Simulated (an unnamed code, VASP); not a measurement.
# H4C in two plane-wave programs, part 3 of 3

One calculation is typed for both programs; each brings its own data sets. How far apart do they land? The cell is taken from a series of runs on this material, whose earlier steps may have relaxed, scaled, displaced or heated it; both programs get it as it stands.

VASP 6.6.1 and the unnamed code.

So far: Set-up; VASP: zone-centre phonons, LDA.

## (3) the unnamed code: zone-centre phonons, LDA

Level of this step: the unnamed code beside VASP: Kohn-Sham DFT, plane waves, LDA (unnamed code).

The unnamed code runs on its default PAW (the set named soft_2) files.

The same cell, functional (in two slightly different forms) and mesh now go to the unnamed code, which takes its cutoff from its data sets.

File input.yaml:

```yaml
crystal:
  lattice:
    - [-2.1470291342, 2.1470291342, 2.1470291342]
    - [2.1470291342, -2.1470291342, 2.1470291342]
    - [2.1470291342, 2.1470291342, -2.1470291342]
  atoms:
    - { symbol: H, position: [0.0, 0.0, 0.7041135674] }
    - { symbol: H, position: [0.7041135674, 0.0, 0.0] }
    - { symbol: H, position: [0.0, 0.7041135674, 0.0] }
    - { symbol: H, position: [0.2958864326, 0.2958864326, 0.2958864326] }
    - { symbol: C, position: [0.0, 0.0, 0.0] }
kpoints:
  mp_grid: { grid: [8, 8, 8] }
hamiltonian:
  xc: lda
scf:
  occupations: { method: fixed }
output:
  eigenvalues: true
phonons:
  method: dfpt
  dielectric: true
  rigid_motions: translations
  qmesh: [4, 4, 4]
  temperatures: { t_max: 1000, t_step: 50 }
  qpath:
    path:
      - [[0.0, 0.0, 0.0], [0.5, -0.5, 0.5], [0.0, 0.0, 0.5], [0.0, 0.0, 0.0], [0.25, 0.25, 0.25], [0.5, -0.5, 0.5]]
      - [[0.25, 0.25, 0.25], [0.0, 0.0, 0.5]]
    npoints: 10
```

Launch:

```sh
> dft run input.yaml --threads 4 --pin off --max-ram 7168MiB --backend cpu --events-out ev --progress --plain --runs-dir out
```

Numbers of over 12 decimals in the logs are rounded to 6 here.

Output:

```text
Warning: phonons: the dynamical matrix that this run interpolates holds no multipole term above the dipole-dipole one, and a site of this crystal is no centre of inversion, so its interpolated transverse optical and acoustic branches and sound speeds can stay off near Gamma, and the density of states and the thermodynamics with them. What a run solves at a wave vector of phonons.qpoints, Gamma apart, where the deck admits one, is free of this, and under fd what a larger phonons.supercell samples
Engine: dft, aarch64-unknown-linux-gnu
Pseudopotentials: kind: paw
Pseudopotential: H, paw, valence charge 1, recommended cutoff 420 eV (normal), H.paw
Pseudopotential: C, paw, valence charge 4, recommended cutoff 420 eV (normal), C.paw
Functional definition: SPW92
  exchange = slater_x
  correlation = pw_c
Crystal: 5 atoms, lattice volume = 39.589 Å³
Basis set: ecut = 420 eV, 767 PW (Γ), exchange–correlation on 50×50×50 points (8 copies of the dense FFT grid, shifted against one another)
Bands: 9, of which v1, the nominal top of the filled ones, is band 4 counted from 1 (3 counted from 0)
Symmetry: 24 space group operations
k-points: 150 of 512 (irreducible under 2 space group operations, time reversal used)
Non-local potential: H, projectors of the file, l = 0: 2, l = 1: 1
Non-local potential: C, projectors of the file, l = 0: 2, l = 1: 2, l = 2: 1
PAW form: soft (Blöchl's): semilocal exchange-correlation on the pseudo side does not see the compensation charge
PAW frozen core: C, regenerated for the run's functional, and the local potential with it (the file was generated under x = pbe(κ = 0.804, μ = 0.219515), c = pbe(β = 0.066725))
PAW one-centre angular grid: H, 110 points (default); XC on 64 Gauss nodes
PAW one-centre angular grid: C, 110 points (default); XC on 64 Gauss nodes
Initial density: superposition of atomic densities (neutral atoms: chi_scale 0, normalization atom), corrected by the library's trained network
Initial wavefunctions: pseudopotential atomic-orbital guess
Functional: x = slater, c = lda
SCF iter   1: F=—  HF=-306.402403 eV  |F-HF|=—  |Δ(HF+E_count)|=         —  Δρ=9.93e-3  dr2=1.93e-2  ethr=1.77e-3  ⟨swp⟩=3.7  Hψ=6936  notcnv=0  defer=343
preconditioner: auto → none  [insulator: Δε(μ)=7.474 eV  Ē_g=15.222 eV  n_scr=12 (ndim 8)  ℏωp=16.7 eV  f_vac=0.002  ε∞_Penn≈2.2]
SCF iter   2: F=—  HF=-306.396519 eV  |F-HF|=—  |Δ(HF+E_count)|=   5.88e-3  Δρ=3.66e-3  dr2=3.02e-3  ethr=2.42e-4  ⟨swp⟩=1.0  Hψ=2550  notcnv=0  defer=343
SCF iter   3: F=—  HF=-306.395486 eV  |F-HF|=—  |Δ(HF+E_count)|=   1.03e-3  Δρ=9.25e-4  dr2=3.09e-4  ethr=3.77e-5  ⟨swp⟩=3.0  Hψ=2091  notcnv=0  defer=439
SCF iter   4: F=—  HF=-306.395388 eV  |F-HF|=—  |Δ(HF+E_count)|=   9.87e-5  Δρ=1.41e-4  dr2=3.63e-6  ethr=3.86e-6  ⟨swp⟩=2.4  Hψ=1775  notcnv=0  defer=410
SCF iter   5: F=—  HF=-306.395389 eV  |F-HF|=—  |Δ(HF+E_count)|=   1.88e-6  Δρ=6.35e-5  dr2=1.27e-6  ethr=4.54e-8  ⟨swp⟩=2.0  Hψ=1796  notcnv=0  defer=156
SCF iter   6: F=—  HF=-306.395388 eV  |F-HF|=—  |Δ(HF+E_count)|=   1.16e-6  Δρ=1.26e-5  dr2=5.16e-8  ethr=1.59e-8  ⟨swp⟩=2.5  Hψ=1826  notcnv=0  defer=156
SCF iter   7: F=—  HF=-306.395388 eV  |F-HF|=—  |Δ(HF+E_count)|=   1.60e-8  Δρ=1.31e-6  dr2=4.80e-10  ethr=6.44e-10  ⟨swp⟩=2.5  Hψ=1759  notcnv=0  defer=156
SCF iter   8: F=-306.395388 eV  HF=-306.395388 eV  |F-HF|=5.68e-13  |Δ(HF+E_count)|=  1.20e-10  Δρ=8.93e-8  dr2=1.33e-12  ethr=1.25e-12  ⟨swp⟩=11.0  Hψ=8010  notcnv=0
SCF 1 converged in 8 iterations: F = -306.395388 eV  dr2 = 1.33e-12
  greatest PAW one-centre occupation: 0.652 electrons in one spin orbital (limit 2), on the C atom at site 4 (counted from 0), in its partial waves of l = 0
DFPT response loops at Γ: preconditioner auto → none (the input reference at scf.mixing.eps_inf says where Resta's filter doesn't serve); β = 0.50; Broyden in place of MSR1
NSCF: frozen V_eff on 29 k-points
NSCF: frozen V_eff on 1024 k-points
DFPT response loops at q = (0, 0, 0.25) (fractional): mixed as the last ones told, above
NSCF: frozen V_eff on 520 k-points
DFPT response loops at q = (0, 0, -0.5) (fractional): mixed as the last ones told, above
NSCF: frozen V_eff on 1024 k-points
DFPT response loops at q = (0, 0.25, 0.25) (fractional): mixed as the last ones told, above
NSCF: frozen V_eff on 576 k-points
DFPT response loops at q = (0.25, 0.25, 0.25) (fractional): mixed as the last ones told, above
NSCF: frozen V_eff on 1024 k-points
DFPT response loops at q = (0.25, 0.25, -0.25) (fractional): mixed as the last ones told, above
NSCF: frozen V_eff on 1024 k-points
DFPT response loops at q = (0.25, -0.5, -0.5) (fractional): mixed as the last ones told, above
NSCF: frozen V_eff on 300 k-points
DFPT response loops at q = (-0.5, -0.5, -0.5) (fractional): mixed as the last ones told, above
SCF converged after 8 iterations
Free energy (F): -306.395388 eV
Harris-Foulkes:  -306.395388 eV  (|F-HF|=5.68e-13)
Internal energy: -306.395388 eV  (E = F + TS)
E sigma→0 (E₀):  -306.395388 eV
Fermi energy:    -4.516539 eV
--- Per-component energies (eV) ---
  E_band       = -58.728572
  E_kinetic    = 145.047543
  E_local      = -289.711304  (includes V_loc(G=0)·N_el)
  E_nonlocal   = 34.866306
  E_hartree    = 83.018991
  E_xc         = -82.279645
  E_vxc        = -104.476529  (∫ρ·V_xc dr)
[...]
k mesh reduced under 2 symmetry operations, with k and −k counted as one. Each operation leaves every solved perturbation unchanged. A smaller set is not considered because the run solves the response to a homogeneous field
  ASR residual: 4.877e-5 → 0.000e0 eV/Å²; symmetrization residual: 3.880e-7 eV/Å²
  ASR residual per site (eV/Å²): 3.87e-5 3.87e-5 3.87e-5 3.87e-5 4.88e-5
  Γ frequencies (cm⁻¹): 0.00 0.00 0.00 197.01 197.01 197.01 1236.76 1236.76 1236.76 1437.24 1437.24 2917.09 3056.74 3056.74 3056.74
  ε∞ (high-frequency dielectric tensor):
        2.163242     0.000000     0.000000
        0.000000     2.163242     0.000000
       -0.000000     0.000000     2.163242
  ε⁰ (static dielectric tensor: ions relaxed, cell fixed):
        2.190286    -0.000000    -0.000000
       -0.000000     2.190286    -0.000000
       -0.000000    -0.000000     2.190286
  ε⁰ − ε∞ (ionic part):
        0.027043    -0.000000    -0.000000
       -0.000000     0.027043    -0.000000
       -0.000000    -0.000000     0.027043
  softest optical mode at Γ: 197.01 cm⁻¹; the repairs (sum rule, projections) moved no ω² at Γ by more than (3.72 cm⁻¹)²
  Born effective charges Z* (e; rows j = field, columns β = displacement):
    site 0:
         0.06319   -0.03907    0.03907
        -0.03907    0.06319    0.03907
         0.03907    0.03907    0.06319
    site 1:
         0.06319    0.03907    0.03907
         0.03907    0.06319   -0.03907
         0.03907   -0.03907    0.06319
    site 2:
         0.06319    0.03907   -0.03907
         0.03907    0.06319    0.03907
        -0.03907    0.03907    0.06319
    site 3:
         0.06319   -0.03907   -0.03907
        -0.03907    0.06319   -0.03907
        -0.03907   -0.03907    0.06319
    site 4:
        -0.25275    0.00000   -0.00000
        -0.00000   -0.25275   -0.00000
        -0.00000   -0.00000   -0.25275
  Z* charge neutrality: 3.321e-5 e pre-enforcement
  k-mesh period / interband length: 29.8 Å / 1.04 Å = 28.68 at k = (0.0000, 0.0000, 0.0000), direct gap 7.533 eV — 14 or more, which is no proof of convergence
  optical modes at Γ without the LO–TO term, one row a degenerate level:
      ω (cm⁻¹)  modes    IR ((D/Å)²/amu)
[...]
optical modes at Γ + LO–TO along q̂ = [1.0000, 0.0000, 0.0000]:
      ω (cm⁻¹)  modes    IR ((D/Å)²/amu)
[...]
optical modes at Γ + LO–TO along q̂ = [0.0000, 1.0000, 0.0000]:
      ω (cm⁻¹)  modes    IR ((D/Å)²/amu)
[...]
3056.74      1             0.0000
  optical modes at Γ + LO–TO along q̂ = [0.0000, 0.0000, 1.0000]:
      ω (cm⁻¹)  modes    IR ((D/Å)²/amu)
        197.01      3             0.0000
       1236.76      2             1.5356
       1244.46      1             0.7678
       1437.24      2             0.0000
       2917.09      1             0.0000
       3056.74      2             0.0000
       3056.74      1             0.0000
--- Phonons (arbitrary-q DFPT): 8 irreducible q on the 4×4×4 mesh ---
  q = [0.0000, 0.0000, 0.0000] (star 1, of the zone-centre solve; hermiticity 1.57e-8, symmetrization 2.11e-9): -0.00 0.00 0.00 197.01 197.01 197.01 1236.76 1236.76 1236.76 1437.24 1437.24 2917.09 3056.74 3056.74 3056.74
  q = [0.0000, 0.0000, 0.2500] (star 12, 8 solved perturbations in 2828 linear systems a pass and spin channel, the states on 512 of 512 k-point pairs; hermiticity 1.39e-8, symmetrization 3.29e-8): -11.87 79.37 107.56 171.34 179.13 189.11 1234.14 1244.68 1246.13 1446.01 1456.10 2923.55 3056.87 3058.49 3058.94
  q = [0.0000, 0.0000, -0.5000] (star 6, 6 solved perturbations in 1065 linear systems a pass and spin channel, the states on 260 of 512 k-point pairs; hermiticity 1.52e-8, symmetrization 3.33e-14): 14.57 114.92 136.37 152.96 156.86 181.74 1228.20 1247.33 1255.84 1454.51 1477.32 2929.96 3057.02 3060.39 3060.61
  q = [0.0000, 0.2500, 0.2500] (star 24, 9 solved perturbations in 3936 linear systems a pass and spin channel, the states on 512 of 512 k-point pairs; hermiticity 1.46e-8, symmetrization 1.59e-15): 62.61 108.36 139.80 143.65 161.16 174.45 1234.83 1241.17 1254.33 1460.65 1467.95 2930.96 3058.01 3058.74 3060.66
  q = [0.2500, 0.2500, 0.2500] (star 2, 2 solved perturbations in 375 linear systems a pass and spin channel, the states on 288 of 512 k-point pairs; hermiticity 1.67e-8, symmetrization 6.54e-15): 108.86 108.86 108.86 158.05 158.05 158.05 1248.10 1248.10 1248.10 1453.59 1453.59 2933.88 3058.99 3058.99 3058.99
  q = [0.2500, 0.2500, -0.2500] (star 6, 6 solved perturbations in 1864 linear systems a pass and spin channel, the states on 512 of 512 k-point pairs; hermiticity 1.38e-8, symmetrization 2.27e-9): 106.51 106.51 107.59 160.18 162.06 162.06 1237.14 1237.14 1237.88 1470.01 1479.20 2929.75 3058.50 3058.50 3059.34
  q = [0.2500, -0.5000, -0.5000] (star 12, 8 solved perturbations in 2828 linear systems a pass and spin channel, the states on 512 of 512 k-point pairs; hermiticity 1.37e-8, symmetrization 1.82e-9): 111.82 121.52 129.56 130.46 154.72 158.16 1228.25 1236.89 1242.65 1492.16 1500.22 2935.94 3058.85 3059.86 3060.39
  q = [-0.5000, -0.5000, -0.5000] (star 1, 2 solved perturbations in 209 linear systems a pass and spin channel, the states on 150 of 512 k-point pairs; hermiticity 1.17e-8, symmetrization 1.92e-14): 105.36 105.36 105.36 156.82 156.82 156.82 1230.31 1230.31 1230.31 1526.93 1526.93 2942.09 3060.11 3060.11 3060.11
  sum rule: each row above includes the acoustic sum rule's correction from the zone centre's row sums; it moved no ω² by more than (3.50 cm⁻¹)²
  mesh force constants: q→R imaginary residual 1.44e-18; ASR residual 4.877e-5 → 0.000e0 eV/Å²; symmetrization residual 2.132e-14 eV/Å²
  interpolated dispersion: 63 rows × 15 modes
  density of states and harmonic sums: on the 20×20×20 q-mesh, interpolated from the force constants of a 4×4×4 supercell (with the dipole–dipole term)
  largest difference from the sums on the solved wave vectors: F 5.99e-2 eV, S 7.93e-5 and C_V 1.94e-5 eV/K
  zero-point energy: 1.212007 eV/cell   skipped modes (ω ≤ 0): 9, of them read as no rigid motion or as one in doubt: 6 (9.000e-3 modes/cell left out, lowest -12.79 cm⁻¹)   left out of the sums: 6.25e-4 of the cell's modes: C_V's classical limit lies that fraction below 3 k_B per atom; for a crystal, a wire or a layer, F and S can be off by more, and a phonons.interpolated_qmesh denser along its periods is the remedy for the sampling
```

Elapsed: 68 s, on 4 threads of Arm Neoverse V2, shared host.

The column dr2 measures how far the density is from self-consistency, as an energy; F and HF (Harris–Foulkes) agree once it is small.

## (4) Side by side

Known differences besides the potentials themselves: fixed occupations in the unnamed code, narrow Gaussian smearing in VASP; VASP's run holds the zone centre alone; the cutoff is 420 eV in the unnamed code and 600 eV in VASP; VASP's log shows a relativistic correction to its local exchange, the unnamed code's none. Total energies have different zeros and are not compared.

The two programs side by side:

```csv
quantity,unnamed code,VASP,difference
ε∞ xx,2.16,2.16,+0.02 %
ε∞ yy,2.16,2.16,+0.02 %
ε∞ zz,2.16,2.16,+0.02 %
Born charge of H1 (mean of the diagonal) (e),0.06,0.06,0.00
Born charge of C5 (mean of the diagonal) (e),-0.25,-0.25,0.00
optical mode 1 to 3 (cm⁻¹),197.0,186.5,+5.62 %
optical mode 4 to 6 (cm⁻¹),1236.8,1237.4,-0.05 %
optical mode 7 to 8 (cm⁻¹),1437.2,1440.1,-0.20 %
optical mode 9 (cm⁻¹),2917.1,2925.9,-0.30 %
optical mode 10 to 12 (cm⁻¹),3056.7,3064.1,-0.24 %
```

Modes are paired by rising frequency, not by their patterns, so a pair may set unlike modes beside each other; they are those without the splitting of longitudinal modes.

## (5) Outcome

```
r.m.s. difference of the optical zone-centre modes, each program's sorted by frequency (zone-centre phonons, LDA) : 7.0 cm⁻¹
difference in optical mode 1 to 3 (zone-centre phonons, LDA)                                                      : +5.6 %
```

The r.m.s. difference of the optical zone-centre modes, each program's sorted by frequency is 7.0 cm⁻¹ (zone-centre phonons, LDA). Among the rows given in per cent, the largest difference of the zone-centre phonons, LDA pair is in optical mode 1 to 3, +5.6 %. Such differences can come from data sets, numerical settings and the points named under the comparisons, not from the functional's error against experiment.

[Lines on the potential files, build, host, timing and source positions are cut from VASP's logs without a mark.]

[Logs are printed without paths, hosts, clocks, repeated set-up lines and the standing remarks that a program may print on its own settings, such as how far it seeks lower states.]

[Hosts, paths, dates, database ids (printed as entryN), source tags and the programs' standing remarks are cut or masked in the printed files.]

[VASP runs that did not converge can be left out without a line of their own.]
